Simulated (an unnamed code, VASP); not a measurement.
# MoS2 in two plane-wave programs

Wanted: the spread between two codes on one cell, functional and k mesh. The structure shown is the end of the unnamed-code relaxation below.

Main program and level: unnamed code; plane waves, with VASP 6.6.1 beside it; PBE with D3(BJ).

### 1. The structure

It takes space group P6_3/mmc (No. 194, hexagonal). Conventional cell: a = 3.101 Å, b = 3.101 Å, c = 11.483 Å, α = 90.00°, β = 90.00°, γ = 120.00°. Nearest to Mo lie 6 S at 2.38 Å. S has 3 Mo at 2.38 Å nearest. Farther neighbours and most contacts between anions are not listed.

As a file:

```cif
data_structure
_symmetry_space_group_name_H-M 'P 1'
_symmetry_Int_Tables_number 1
_cell_length_a 3.1005
_cell_length_b 3.1005
_cell_length_c 11.4827
_cell_angle_alpha 90.000
_cell_angle_beta 90.000
_cell_angle_gamma 120.000
_cell_volume 95.60
loop_
_atom_site_label
_atom_site_type_symbol
_atom_site_fract_x
_atom_site_fract_y
_atom_site_fract_z
_atom_site_occupancy
Mo1 Mo 0.33333 0.66667 0.25000 1
Mo2 Mo 0.66667 0.33333 0.75000 1
S3 S 0.33333 0.66667 0.61331 1
S4 S 0.66667 0.33333 0.11331 1
S5 S 0.33333 0.66667 0.88669 1
S6 S 0.66667 0.33333 0.38669 1
```

### 2. The unnamed code: relaxation, PBE with D3(BJ)

The unnamed code runs on its PAW soft_1 files.

This run makes the geometry at which the two programs are then compared.

Input file input.yaml:

```yaml
crystal:
  lattice:
    - [3.1491562733, 0.0, 0.0]
    - [-1.5745781366, 2.7272493331, 0.0]
    - [0.0, 0.0, 12.0895638731]
  atoms:
    - { symbol: Mo, position: [0.3333333333, 0.6666666667, 0.25] }
    - { symbol: Mo, position: [0.6666666667, 0.3333333333, 0.75] }
    - { symbol: S, position: [0.3333333333, 0.6666666667, 0.6204900597] }
    - { symbol: S, position: [0.6666666667, 0.3333333333, 0.1204900597] }
    - { symbol: S, position: [0.3333333333, 0.6666666667, 0.8795099403] }
    - { symbol: S, position: [0.6666666667, 0.3333333333, 0.3795099403] }
kpoints:
  mp_grid: { grid: [10, 10, 3] }
scf:
  occupations: { method: fermi_dirac, width: 0.02 }
hamiltonian:
  xc: pbe
  pseudopotentials: { kind: paw, paw: { folder: soft_1 } }
  dispersion: d3bj
basis:
  ecutwfc: 600
output:
  forces: true
  stress: true
relax:
  f_tol: 0.005
  max_steps: 70
  cell: { stress_tol: 0.02, p_target: 6 }
```

Run with:

```console
> dft run input.yaml --threads 4 --pin off --max-ram 10240MiB --backend cpu --events-out ev --progress --plain --runs-dir out
```

Numbers of over 12 decimals in the logs are rounded to 6 here.

Output:

```text
Engine: dft, aarch64-unknown-linux-gnu
Pseudopotentials: kind: paw
Pseudopotential: Mo, paw, valence charge 14, recommended cutoff 420 eV (normal), soft_1/Mo.paw
Pseudopotential: S, paw, valence charge 6, recommended cutoff 420 eV (normal), soft_1/S.paw
Functional definition: PBE
  parameter kappa = 0.804
  parameter beta = 0.066725
  exchange = pbe_x(kappa = kappa, mu = beta*pi^2/3)
  correlation = pbe_c(beta = beta)
Crystal: 6 atoms, lattice volume = 103.832 Å³
Basis set: ecut = 600 eV, 3505 PW (Γ), exchange–correlation on 54×54×200 points (8 copies of the dense FFT grid, shifted against one another)
Bands: 32, of which v1, the nominal top of the filled ones, is band 26 counted from 1 (25 counted from 0)
Symmetry: 24 space group operations
Space group: P63/mmc (ITA 194), of the structure as read, at distance tolerance 4.7e-5 Å
k-points: 28 of 300
Non-local potential: Mo, projectors of the file, l = 0: 3, l = 1: 2, l = 2: 2, l = 3: 1
Non-local potential: S, projectors of the file, l = 0: 2, l = 1: 2, l = 2: 1
PAW form: soft (Blöchl's): semilocal exchange-correlation on the pseudo side does not see the compensation charge
PAW one-centre angular grid: Mo, 590 points (default); XC on 64 Gauss nodes
PAW one-centre angular grid: S, 110 points (default); XC on 64 Gauss nodes
Initial density: superposition of atomic densities (chi_scale 0.1, normalization cell, long waves kept (reshape's long-wave potential 0.07 eV rms))
Initial wavefunctions: pseudopotential atomic-orbital guess
Functional: x = pbe(κ = 0.804, μ = 0.219515), c = pbe(β = 0.066725)
SCF iter   1: F=—  HF=-13529.685014 eV  |F-HF|=—  |Δ(HF+E_count)|=         —  Δρ=6.12e-2  dr2=4.90e0  ethr=3.10e-3  ⟨swp⟩=9.0  Hψ=4867  notcnv=0
preconditioner: auto → Resta (q_TF=auto, 2.431 Å⁻¹)  ε∞=8.0  [insulator: Δε(μ)=0.720 eV  Ē_g=8.235 eV  σ=0.020 eV  W_gap=1.00  n_scr=26 (ndim 8)  ℏωp=21.9 eV  f_vac=0.000  D(μ)=0.00/eV (n_scr^D=0)  ε∞_Penn≈8.0]
SCF iter   2: F=—  HF=-13528.537652 eV  |F-HF|=—  |Δ(HF+E_count)|=    1.15e0  Δρ=3.17e-2  dr2=1.31e0  ethr=3.10e-3  ⟨swp⟩=2.4  Hψ=1662  notcnv=0  defer=38
SCF iter   3: F=—  HF=-13528.170998 eV  |F-HF|=—  |Δ(HF+E_count)|=   3.67e-1  Δρ=5.55e-3  dr2=4.29e-2  ethr=2.51e-3  ⟨swp⟩=2.6  Hψ=1460  notcnv=0  defer=38
SCF iter   4: F=—  HF=-13528.170168 eV  |F-HF|=—  |Δ(HF+E_count)|=   8.30e-4  Δρ=1.45e-3  dr2=3.65e-3  ethr=8.25e-5  ⟨swp⟩=2.2  Hψ=1471  notcnv=0  defer=38
SCF iter   5: F=—  HF=-13528.171650 eV  |F-HF|=—  |Δ(HF+E_count)|=   1.48e-3  Δρ=6.00e-4  dr2=4.66e-4  ethr=7.02e-6  ⟨swp⟩=2.6  Hψ=1915  notcnv=0  defer=38
SCF iter   6: F=—  HF=-13528.171776 eV  |F-HF|=—  |Δ(HF+E_count)|=   1.26e-4  Δρ=8.27e-5  dr2=9.14e-6  ethr=8.95e-7  ⟨swp⟩=2.1  Hψ=1413  notcnv=0  defer=38
SCF iter   7: F=—  HF=-13528.171786 eV  |F-HF|=—  |Δ(HF+E_count)|=   1.03e-5  Δρ=2.33e-5  dr2=5.96e-7  ethr=1.76e-8  ⟨swp⟩=2.1  Hψ=1391  notcnv=0  defer=38
SCF iter   8: F=-13528.171788 eV  HF=-13528.171788 eV  |F-HF|=2.64e-8  |Δ(HF+E_count)|=   1.91e-6  Δρ=3.77e-6  dr2=1.31e-8  ethr=1.92e-10  ⟨swp⟩=6.0  Hψ=3772  notcnv=0
SCF 1 converged in 8 iterations: F = -13528.171788 eV  dr2 = 1.31e-8
  greatest PAW one-centre occupation: 0.999 electrons in one spin orbital (limit 2), on the Mo atom at site 1 (counted from 0), in its partial waves of l = 0
relax step   1: F+E_penalty+E_count = -13528.17178780 eV  Δ(F+E_penalty+E_count) = +0.000e0 eV  max|allowed force component| = 2.423e-3 eV/Å  Δτ_max = 0.0000 Å  P = +0.018 GPa  Ω = 103.832 Å³  (8 SCF iters, dr2 threshold 1.00e-7 eV, accepted)
[...]
relax step   4: F+E_penalty+E_count = -13528.03646552 eV  Δ(F+E_penalty+E_count) = +1.636e-2 eV  max|allowed force component| = 1.876e-2 eV/Å  Δτ_max = 0.0054 Å  P = +5.908 GPa  Ω = 95.562 Å³  energy of the carried Pulay correction = +1.393e-4 eV  (6 SCF iters, dr2 threshold 6.00e-7 eV, accepted)
[...]
relax step   5: F+E_penalty+E_count = -13528.03780568 eV  Δ(F+E_penalty+E_count) = -1.340e-3 eV  max|allowed force component| = 7.449e-4 eV/Å  Δτ_max = 0.0017 Å  P = +5.994 GPa  Ω = 95.596 Å³  energy of the carried Pulay correction = +1.386e-4 eV  (6 SCF iters, dr2 threshold 3.20e-8 eV, accepted)
[...]
relax step   6: F+E_penalty+E_count = -13528.03766136 eV  Δ(F+E_penalty+E_count) = +1.443e-4 eV  max|allowed force component| = 7.008e-4 eV/Å  Δτ_max = 0.0000 Å  P = +5.995 GPa  Ω = 95.596 Å³  stress off target by 8.19e-3 GPa  SCF on the basis re-selected at this cell (its energy is not comparable with the rows above)  (10 SCF iters)
basis re-selected at this cell: Δ(F+E_penalty+E_count) = +1.443e-4 eV, ΔP = +0.000 GPa vs the last step (what re-selecting the basis moved, of the pressure what is left beyond the Pulay correction that the steps carried, after the strain that the cell walked since its last selection, with what the two solves' SCF thresholds leave and, on support functions, any second-order correction that the steps lacked; it is no measure of the basis error at this ecutwfc). The dense FFT grid was sized anew with the basis: this SCF ran on 25×25×96 points, the steps before it on 27×27×100, so part of this shift can come from that change (see relax.cell in the input reference). [rest of the remark cut]
SCF converged after 10 iterations
Free energy (F): -13528.037661 eV
Harris-Foulkes:  -13528.037661 eV  (|F-HF|=0.00e0)
Internal energy: -13528.037661 eV  (E = F + TS)
E sigma→0 (E₀):  -13528.037661 eV
Entropy (-TS):   -0.000000 eV (-0.000 meV/atom)
Fermi energy:    13.330023 eV
--- Per-component energies (eV) ---
  E_band       = -215.730937
  E_kinetic    = 1277.616038
  E_local      = -3332.385603  (includes V_loc(G=0)·N_el)
  E_nonlocal   = 434.508009
  E_hartree    = 1269.321695
  E_xc         = -712.447105
  E_vxc        = -776.366317  (∫ρ·V_xc dr)
  E_paw        = -8857.761176  (= ΣΔE_a)
  E_vpaw       = -357.746478  (= ΣTr[D̂ρ^β])
  E_aug_tail   = 0.000023  (compensation charges beyond the density's cutoff)
  E_ewald      = -3604.025671
  E_disp       = -2.863872  (pairwise vdW)
  E_smearing   = -0.000000  (= −TS)
  E_closure    = 0.000000  (closes the sum)
  Σ components = -13528.037661   (vs F -13528.037661, Δ=0.00e0)
--- Forces (eV/Å), atoms counted from 1 ---
  atom   1  Mo    -0.00000000     0.00000000    -0.00000000
  atom   2  Mo     0.00000000    -0.00000000     0.00000000
  atom   3  S      0.00000000    -0.00000000     0.00070075
  atom   4  S     -0.00000000     0.00000000     0.00070075
  atom   5  S      0.00000000    -0.00000000    -0.00070075
  atom   6  S     -0.00000000     0.00000000    -0.00070075
  max |Σ_I F_I| component: 1.85e-17 eV/Å
--- Stress (GPa, compression-positive) ---
        5.995938       0.000000       0.000000
       -0.000000       5.995938      -0.000000
        0.000000      -0.000000       5.991813
  P = ⅓ Tr σ = 5.9946 GPa (59.946 kbar)
--- Relaxed structure (5 steps of the walk, 5 accepted, 1 SCFs on fresh bases) ---
  F+E_penalty+E_count = -13528.03766136 eV   max|allowed force component| = 7.008e-4 eV/Å   (the final SCF, on the basis selected at the relaxed cell)
  cell:  # Å, volume = 95.5964 Å³
    - [3.100509, -2.8421613419826968e-11, 0]
    - [-1.550254, 2.685119, -3.3126425203928418e-18]
    - [0, -1.468454051937579e-17, 11.482722]
  atoms:
    - { symbol: Mo, position: [0.333333, 0.666667, 0.25] }
    - { symbol: Mo, position: [0.666667, 0.333333, 0.75] }
    - { symbol: S, position: [0.333333, 0.666667, 0.613305] }
    - { symbol: S, position: [0.666667, 0.333333, 0.113305] }
    - { symbol: S, position: [0.333333, 0.666667, 0.886695] }
    - { symbol: S, position: [0.666667, 0.333333, 0.386695] }
```

Together with a second run for the bands (not shown), it took 17 s on 4 threads of Arm Neoverse V2, shared host.

The column dr2 measures how far the density is from self-consistency, as an energy; F and HF (Harris–Foulkes) agree once it is small.

### 3. VASP: single point, PBE with D3(BJ), pair 1

The same cell, functional, mesh and smearing now go to VASP, with its own data sets.

Lines of VASP's logs that name or quote its potential files are left out.

Input file INCAR:

```
SYSTEM = MoS2
PREC = Accurate
ENCUT = 500
EDIFF = 1E-06
NELM = 120
ISMEAR = -1
SIGMA = 0.02
LREAL = .FALSE.
ALGO = Normal
GGA = PE
IVDW = 12
NBANDS = 32
LASPH = .TRUE.
LORBIT = 11
LWAVE = .FALSE.
LCHARG = .FALSE.
ISIF = 2
GGA_COMPAT = .FALSE.
EFERMI = MIDGAP
KPAR = 2
```

Input file POSCAR:

```
MoS2
1.0
    3.1005086335      0.0000000000      0.0000000000
   -1.5502543167      2.6851192412      0.0000000000
    0.0000000000      0.0000000000     11.4827219408
Mo S
2 4
Direct
    0.3333333334      0.6666666668      0.2500000000
    0.6666666668      0.3333333334      0.7500000000
    0.3333333334      0.6666666668      0.6133050354
    0.6666666668      0.3333333334      0.1133050354
    0.3333333334      0.6666666668      0.8866949646
    0.6666666668      0.3333333334      0.3866949646
```

Input file KPOINTS:

```
Automatic mesh
0
Gamma
10 10 3
0 0 0
```

PAW data sets: Mo_sv and S (PBE family, release 64).

Run with:

```console
> mpirun -np 2 vasp_std
```

Output:

```text
[banner, memory and clock lines left out]
running    2 mpi-ranks, on    1 nodes
 distrk:  each k-point on    1 cores,    2 groups
 distr:  one band on    1 cores,    1 groups

 POSCAR found type information on POSCAR MoS
 POSCAR found :  2 types and       6 ions
 LDA part: xc-table for (Slater+PW92), standard interpolation
 POSCAR, INCAR and KPOINTS ok, starting setup
 FFT: planning ... GRIDC
 FFT: planning ... GRID_SOFT
 FFT: planning ... GRID
 WAVECAR not read
 entering main loop
       N       E                     dE             d eps       ncg     rms          rms(c)
DAV:   1     0.455257606700E+03    0.45526E+03   -0.29367E+04  1936   0.152E+03
DAV:   2    -0.210566039081E+02   -0.47631E+03   -0.46387E+03  2184   0.400E+02
DAV:   3    -0.454253021059E+02   -0.24369E+02   -0.23956E+02  2360   0.795E+01
DAV:   4    -0.458538992850E+02   -0.42860E+00   -0.42766E+00  2152   0.105E+01
DAV:   5    -0.458628757424E+02   -0.89765E-02   -0.89742E-02  2280   0.152E+00    0.372E+01
DAV:   6    -0.438346856763E+02    0.20282E+01   -0.17007E+01  1952   0.233E+01    0.139E+01
DAV:   7    -0.435345408913E+02    0.30014E+00   -0.82137E+00  1984   0.151E+01    0.878E+00
DAV:   8    -0.431666262481E+02    0.36791E+00   -0.15104E+00  2136   0.707E+00    0.337E+00
DAV:   9    -0.431824976576E+02   -0.15871E-01   -0.15430E-01  2368   0.190E+00    0.151E+00
DAV:  10    -0.431715283860E+02    0.10969E-01   -0.66615E-02  2136   0.149E+00    0.278E-01
DAV:  11    -0.431716268514E+02   -0.98465E-04   -0.31338E-03  2256   0.312E-01    0.185E-01
DAV:  12    -0.431715671199E+02    0.59732E-04   -0.24099E-04  2152   0.815E-02    0.101E-01
DAV:  13    -0.431715631878E+02    0.39321E-05   -0.22182E-04  2400   0.770E-02    0.228E-02
DAV:  14    -0.431715629848E+02    0.20298E-06   -0.21809E-05  2152   0.273E-02    0.241E-02
DAV:  15    -0.431715630099E+02   -0.25106E-07   -0.14526E-06  1648   0.731E-03
   1 F= -.46034773E+02 E0= -.46034773E+02  d E =-.352493E-07
```

Parts of OUTCAR (step 3):

```text
ion  position               nearest neighbor table
   1  0.333  0.667  0.250-   4 2.38   6 2.38   4 2.38   6 2.38   4 2.38   6 2.38
   2  0.667  0.333  0.750-   3 2.38   5 2.38   3 2.38   5 2.38   3 2.38   5 2.38
   3  0.333  0.667  0.613-   2 2.38   2 2.38   2 2.38
   4  0.667  0.333  0.113-   1 2.38   1 2.38   1 2.38
   5  0.333  0.667  0.887-   2 2.38   2 2.38   2 2.38
   6  0.667  0.333  0.387-   1 2.38   1 2.38   1 2.38

  LATTYP: Found a hexagonal cell.
 ALAT       =     3.1005086335
 C/A-ratio  =     3.7034961995

 Subroutine GETGRP returns: Found 24 space group operations
 (whereof 12 operations were pure point group operations)

The static configuration has the point symmetry D_3d.
 The point group associated with its full space group is D_6h.

 Found     28 irreducible k-points:

   k-points           NKPTS =     28   k-points in BZ     NKDIM =     28   number of bands    NBANDS=     32

   dimension x,y,z NGX =    24 NGY =   24 NGZ =   84
   dimension x,y,z NGXF=    48 NGYF=   48 NGZF=  168

   ENCUT  =  500.0 eV  36.75 Ry    6.06 a.u.   5.65  5.65 20.94*2*pi/ulx,y,z

   NELECT =      52.0000    total number of electrons

 k-points in reciprocal lattice and weights: Automatic mesh
   0.00000000  0.00000000  0.00000000       0.003
   0.10000000  0.00000000  0.00000000       0.020
   0.20000000  0.00000000  0.00000000       0.020
   0.30000000  0.00000000  0.00000000       0.020
   0.40000000  0.00000000  0.00000000       0.020
   0.50000000  0.00000000  0.00000000       0.010
   0.10000000  0.10000000  0.00000000       0.020
   0.20000000  0.10000000  0.00000000       0.040
   0.30000000  0.10000000  0.00000000       0.040
[...]
0.40000000  0.20000000  0.33333333       0.040
   0.30000000  0.30000000  0.33333333       0.040

 average (electrostatic) potential at core
       1 -73.1037       2 -73.1037       3 -83.0002       4 -83.0002       5 -83.0002
       6 -83.0002

 E-fermi :   9.5154

 k-point     1 :       0.0000    0.0000    0.0000
  band No.  band energies     occupation
    ...
     22       7.0126      2.00000
     23       7.0126      2.00000
     24       7.6088      2.00000
     25       8.4565      2.00000
     26       9.2844      1.99998
     27      11.2524      0.00000
     28      11.2524      0.00000
     29      11.2815      0.00000
     30      11.2815      0.00000
     31      11.3185      0.00000
    ...

 k-point     2 :       0.1000    0.0000    0.0000
  band No.  band energies     occupation
    ...
     22       6.7655      2.00000
     23       7.0558      2.00000
     24       7.6521      2.00000
     25       8.4221      2.00000
     26       8.8249      2.00000
     27      11.0748      0.00000
     28      11.1373      0.00000
     29      11.1640      0.00000
     30      11.2386      0.00000
     31      11.3310      0.00000
    ...

 k-point     3 :       0.2000    0.0000    0.0000
  band No.  band energies     occupation
    ...
     22       6.4585      2.00000
     23       6.8559      2.00000
     24       7.6173      2.00000
     25       7.8427      2.00000
     26       7.8596      2.00000
     27      10.4192      0.00000
     28      10.7051      0.00000
     29      11.0980      0.00000
     30      11.2343      0.00000
     31      11.3282      0.00000
    ...

 Edisp (eV)   -2.86321

  Total       3.49441     3.49441     3.45175     0.00000     0.00000    -0.00000
  in kB      58.56560    58.56560    57.85072     0.00000     0.00000    -0.00000
  external pressure =       58.33 kB  Pullay stress =        0.00 kB

  energy-cutoff  :      500.00
  volume of cell :       95.60
      direct lattice vectors                 reciprocal lattice vectors
     3.100508634  0.000000000  0.000000000     0.322527726  0.186211470  0.000000000
    -1.550254317  2.685119241  0.000000000     0.000000000  0.372422939  0.000000000
     0.000000000  0.000000000 11.482721941     0.000000000  0.000000000  0.087087365

 POSITION                                       TOTAL-FORCE (eV/Angst)
 -----------------------------------------------------------------------------------
      0.00000      1.79008      2.87068         0.000000      0.000000     -0.000000
      1.55025      0.89504      8.61204        -0.000000     -0.000000     -0.000000
      0.00000      1.79008      7.04241         0.000000     -0.000000      0.018512
      1.55025      0.89504      1.30105        -0.000000     -0.000000      0.018512
      0.00000      1.79008     10.18167        -0.000000      0.000000     -0.018512
      1.55025      0.89504      4.44031        -0.000000     -0.000000     -0.018512
 -----------------------------------------------------------------------------------
    total drift:                               -0.000000     -0.000001      0.000000

  FREE ENERGIE OF THE ION-ELECTRON SYSTEM (eV)
  ---------------------------------------------------
  free  energy   TOTEN  =       -46.0347731666 eV

  energy  without entropy=      -46.0347731313  energy(sigma->0) =      -46.03477315

 total charge
# of ion       s       p       d       tot
------------------------------------------
    1        2.302   6.238   4.019  12.560
    2        2.302   6.238   4.019  12.560
    3        1.369   2.354   0.000   3.723
    4        1.369   2.354   0.000   3.723
    5        1.369   2.354   0.000   3.723
    6        1.369   2.354   0.000   3.723
--------------------------------------------------
tot         10.080  21.892   8.039  40.011

[... 3 further parts left out ...]
```

The run ends at a pressure of 5.83 GPa, with forces up to 0.019 eV/Å.

### 4. Differences

Known differences besides the potentials themselves: the cutoff is 600 eV in the unnamed code and 500 eV in VASP; the unnamed code's pressure holds a Pulay correction, VASP's none. Total energies have different zeros and are not compared.

The two programs side by side:

```csv
quantity,unnamed code,VASP,difference
pressure (GPa),5.99,5.83,+0.16
gap on the k mesh (eV),0.475,0.498,-0.022
```

The largest component of a force difference here is 18 meV/Å. A gap on the mesh is an upper bound, since the band edges may lie between its points.

### 5. The unnamed code: relaxation, PBE with D3(BJ)

This run makes the geometry at which the two programs are then compared. The cell compared in this pair holds 106.37 Å³, against 95.60 Å³ for the pair before.

The structure compared here is the end of the unnamed-code relaxation.

Changes to input.yaml since step 2:

```diff
@@ -25,2 +25,6 @@
   stress: true
+  write_density: true
+  write_potential: true
+  elf: true
+  volumetric_format: npy
 relax:
@@ -28,2 +32,2 @@
   max_steps: 70
-  cell: { stress_tol: 0.02, p_target: 6 }
+  cell: { stress_tol: 0.02, p_target: -1 }
```

Run with:

```console
> dft run input.yaml --threads 4 --pin off --max-ram 10240MiB --backend cpu --events-out ev --progress --plain --runs-dir out
```

Output:

```text
[...]
Crystal: 6 atoms, lattice volume = 103.832 Å³
Basis set: ecut = 600 eV, 3505 PW (Γ), exchange–correlation on 54×54×200 points (8 copies of the dense FFT grid, shifted against one another)
Bands: 32, of which v1, the nominal top of the filled ones, is band 26 counted from 1 (25 counted from 0)
Symmetry: 24 space group operations
[...]
k-points: 28 of 300
[...]
- [-1.579466, 2.735716, 1.0724668480991266e-18]
    - [0, 4.754114816086841e-18, 12.308959]
  atoms:
    - { symbol: Mo, position: [0.333333, 0.666667, 0.25] }
    - { symbol: Mo, position: [0.666667, 0.333333, 0.750000] }
    - { symbol: S, position: [0.333333, 0.666667, 0.622843] }
    - { symbol: S, position: [0.666667, 0.333333, 0.122843] }
    - { symbol: S, position: [0.333333, 0.666667, 0.877157] }
    - { symbol: S, position: [0.666667, 0.333333, 0.377157] }
[key lines of the parts left out:]
SCF converged after 7 iterations
Free energy (F): -13528.163446 eV
Fermi energy:    11.449975 eV
P = ⅓ Tr σ = -1.0132 GPa (-10.132 kbar)
```

Together with a second run for the bands (not shown), it took 20 s on 4 threads of Arm Neoverse V2, shared host.

(Continued in part 2 of 2.)

[Lines on the potential files, build, host, timing and source positions are cut from VASP's logs without a mark.]

[Logs are printed without paths, hosts, clocks, repeated set-up lines and the standing remarks that a program may print on its own settings, such as how far it seeks lower states.]

[Hosts, paths, dates, database ids (printed as entryN), source tags and the programs' standing remarks are cut or masked in the printed files.]

[VASP runs that did not converge can be left out without a line of their own.]
